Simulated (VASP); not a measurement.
# LiPd in VASP: reference runs

How does LiPd come out in PBE? The cell is run as given.

Program: VASP 6.6.1. These are calculated values, not measurements. Logs are shortened: lines on timing, memory, paths and dates and some standing lists are left out, and cuts for length are marked.

## Step 1: The cell of the first run

The cell holds a slab with vacuum, 6 atoms: a = 2.767 Å, b = 2.767 Å, c = 25.372 Å, α = 90.00°, β = 90.00°, γ = 120.00°.

## Step 2: Single point, PBE (the (0 0 1) slab of LiPd, cut from the database cell, not relaxed)

Contents of INCAR:

```
ALGO = Normal
DIPOL = 0.5 0.5 0.500
EDIFF = 1E-7
ENCUT = 520
GGA = PE
IDIPOL = 3
ISIF = 2
ISMEAR = -1
LASPH = True
LCHARG = False
LDIPOL = True
LREAL = False
LWAVE = False
NBANDS = 28
NELM = 60
PREC = Accurate
SIGMA = 0.05
```

Contents of KPOINTS:

```
k-points
0
Gamma
  11 11 1
```

Contents of POSCAR:

```
LiPd
1.0
    2.7669990074      0.0000000000      0.0000000000
   -1.3834995037      2.3962914327      0.0000000000
    0.0000000000      0.0000000000     25.3725000000
Pd Li
3 3
Direct
    0.0000000000      0.0000000000      0.2955956252
    0.0000000000      0.0000000000      0.4591191250
    0.0000000000      0.0000000000      0.6226426249
    0.6666666667      0.3333333334      0.3773573751
    0.6666666667      0.3333333334      0.5408808750
    0.6666666667      0.3333333334      0.7044043748
```

Potentials or basis: VASP PAW PBE potentials, release 64 (Pd, Li_sv).

Started as:

```console
$ cat potpaw_PBE.64/Pd/POTCAR potpaw_PBE.64/Li_sv/POTCAR > POTCAR
$ mpirun -np 1 vasp_std > vasp.out
```

OUTCAR:

```text
EDIFF = 1E-7
   ENCUT = 520
   GGA = PE
   ISIF = 2
   ISMEAR = -1
   LASPH = True
   LREAL = False
   NELM = 60
   PREC = Accurate

 ion  position               nearest neighbor table
   1  0.000  0.000  0.296-   4 2.62   4 2.62   4 2.62
   2  0.000  0.000  0.459-   4 2.62   4 2.62   4 2.62   5 2.62   5 2.62   5 2.62
   3  0.000  0.000  0.623-   6 2.62   5 2.62   6 2.62   6 2.62   5 2.62   5 2.62
   4  0.667  0.333  0.377-   1 2.62   2 2.62   1 2.62   1 2.62   2 2.62   2 2.62
   5  0.667  0.333  0.541-   3 2.62   3 2.62   3 2.62   2 2.62   2 2.62   2 2.62
   6  0.667  0.333  0.704-   3 2.62   3 2.62   3 2.62

  LATTYP: Found a hexagonal cell.
 ALAT       =     2.7669990074
 C/A-ratio  =     9.1696816414

  Lattice vectors:

 A1 = (   2.7669990074,   0.0000000000,   0.0000000000)
 A2 = (  -1.3834995037,   2.3962914327,   0.0000000000)
 A3 = (   0.0000000000,   0.0000000000,  25.3725000000)

Analysis of symmetry for initial positions (statically):
=====================================================================
 Subroutine PRICEL returns:
 Original cell was already a primitive cell.

 Routine SETGRP: Setting up the symmetry group for a
 hexagonal supercell.

 Subroutine GETGRP returns: Found  6 space group operations
 (whereof  6 operations were pure point group operations)
 out of a pool of 24 trial point group operations.

The static configuration has the point symmetry C_3v.

Analysis of symmetry for dynamics (positions and initial velocities):
=====================================================================
 Subroutine PRICEL returns:
 Original cell was already a primitive cell.

 Routine SETGRP: Setting up the symmetry group for a
 hexagonal supercell.

 Subroutine GETGRP returns: Found  6 space group operations
 (whereof  6 operations were pure point group operations)
 out of a pool of 24 trial point group operations.

The dynamic configuration has the point symmetry C_3v.

 Subroutine INISYM returns: Found  6 space group operations
 (whereof  6 operations are pure point group operations),
 and found     1 'primitive' translations

----------------------------------------------------------------------------------------

                                     Primitive cell

  volume of cell :     168.2333

  direct lattice vectors                    reciprocal lattice vectors
     2.766999007  0.000000000  0.000000000     0.361402370  0.208655756  0.000000000
    -1.383499504  2.396291433  0.000000000     0.000000000  0.417311512  0.000000000
[... 91 lines left out ...]
   ISYM   =      2    0-nonsym 1-usesym 2-fastsym
   POTIM  = 0.5000    time-step for ionic-motion
   TEBEG  =    0.0;   TEEND  =   0.0 temperature during run
   PSTRESS=    0.0 pullay stress
   NELECT =      39.0000    total number of electrons
   NUPDOWN=      -1.0000    fix difference up-down
   EMIN   =  10.00;   EMAX   =-10.00  energy-range for DOS
   EFERMI =   0.00;   METHOD = LEGACY
   ISMEAR =    -1;   SIGMA  =   0.05  broadening in eV -4-tet -1-fermi 0-gaus
   EFERMI_NEDOS =   21; number of points for ismear=-14 and -15
   IALGO  =     38    algorithm
   IMIX   =      4    mixing-type and parameters
     AMIX     =   0.40;   BMIX     =  1.00
     AMIX_MAG =   1.60;   BMIX_MAG =  1.00
  volume/ion in A,a.u.               =      28.04       189.22
  Fermi-wavevector in a.u.,A,eV,Ry     =   1.005678  1.900456 13.760780  1.011389
  Thomas-Fermi vector in A             =   2.138373
   LORBIT       =      0    0 simple, 1 ext, 2 COOP (PROOUT), +10 PAW based schemes
   GGA     = PE    functional components
[... 5 lines left out ...]
 non-spin polarized calculation
  energy-cutoff  :      520.00
  volume of cell :      168.23
 maximum number of plane-waves:      4558
 NGX is ok and might be reduce to    24
   NGX = 11   NGY = 11   NGZ = 95

 dipolmoment           0.000000      0.000000      0.025621 electrons x Angstroem

 number of electron      39.0000016 magnetization

 dipolmoment           0.000000      0.000000     -0.050549 electrons x Angstroem

 Free energy of the ion-electron system (eV)
  ---------------------------------------------------
  ext. energy  EPLUGINS =         0.00000000
  ---------------------------------------------------
  free energy    TOTEN  =       -22.94070091 eV

  energy without entropy =      -22.91999881  energy(sigma->0) =      -22.93034986

 E-fermi :   0.7956     XC(G=0):  -6.0684

 val. band max:        0.7718683026   @ k =   0.4545   0.0000   0.0000
 cond. band min:       0.8309318913   @ k =   0.0909   0.0000   0.0000
 fundamental gap:      0.0590635887
 Fermi energy:         0.7955797055

 k-point     1 :       0.0000    0.0000    0.0000
  band No.  band energies     occupation
      1     -45.6195      2.00000
      2     -44.7681      2.00000
      3     -44.4844      2.00000
      4      -4.9540      2.00000
      5      -4.7200      2.00000
      6      -4.1630      2.00000
[... 485 lines left out ...]
     27       7.7732      0.00000
     28       8.1018      0.00000

------------------------ aborting loop because EDIFF is reached ----------------------------------------

 vacuum level on the upper side and lower side of the slab       (xc-potential included)        -0.752         0.664

  FORCE on cell =-STRESS in cart. coord.  units (eV):
  Direction    XX          YY          ZZ          XY          YZ          ZX
  --------------------------------------------------------------------------------------
  -------------------------------------------------------------------------------------
  Total        0.4603528      0.4603528     -0.1588713      0.0000000      0.0000000      0.0000000
  in kB        4.3841908      4.3841908     -1.5130179      0.0000000      0.0000000      0.0000000
  external PRESSURE =       2.4184546 kB  Pullay stress =       0.0000000 kB

 VOLUME and BASIS-vectors are now :
 -----------------------------------------------------------------------------
  energy-cutoff  :      520.00
  volume of cell :      168.23
      direct lattice vectors                 reciprocal lattice vectors
     2.766999007  0.000000000  0.000000000     0.361402370  0.208655756  0.000000000
    -1.383499504  2.396291433  0.000000000     0.000000000  0.417311512  0.000000000
     0.000000000  0.000000000 25.372500000     0.000000000  0.000000000  0.039412750

 POSITION                                       TOTAL-FORCE (eV/Angst)
 -----------------------------------------------------------------------------------
      0.00000      0.00000      7.50000        -0.000000     -0.000000      0.103760
      0.00000      0.00000     11.64900        -0.000000     -0.000000      0.130657
      0.00000      0.00000     15.79800        -0.000000     -0.000000      0.331794
      1.38350      0.79876      9.57450         0.000000     -0.000000     -0.255010
      1.38350      0.79876     13.72350        -0.000000     -0.000000     -0.090978
      1.38350      0.79876     17.87250        -0.000000      0.000000     -0.220223
 -----------------------------------------------------------------------------------
    total drift:                               -0.000000     -0.000000     -0.001139

  FREE ENERGIE OF THE ION-ELECTRON SYSTEM (eV)
  ---------------------------------------------------
  free  energy   TOTEN  =       -22.9407009100 eV

  energy  without entropy=      -22.9199988102  energy(sigma->0) =      -22.93034986

 vacuum level on the upper side and lower side of the slab         4.495         5.950
```

Wall time 2.9 min (1 thread of Intel Xeon Platinum 8375C at 2.90GHz (Ice Lake), shared host); peak memory 0.34 GiB.

Results:

```
Free energy            : -22.9407 eV
Largest force          : 0.332 eV/Å
Band gap on the k mesh : none (metal or under the smearing width)
```

Forces in eV/Å, atoms in the order of the input:
```
Pd   0.000  0.000  0.104
Pd   0.000  0.000  0.131
Pd   0.000  0.000  0.332
Li   0.000  0.000 -0.255
Li   0.000  0.000 -0.091
Li   0.000  0.000 -0.220
```

Caveat: the cutoff is under 1.25 times the usual one of these potentials, so pressure, stress and relaxed cells hold a basis-set (Pulay) error.
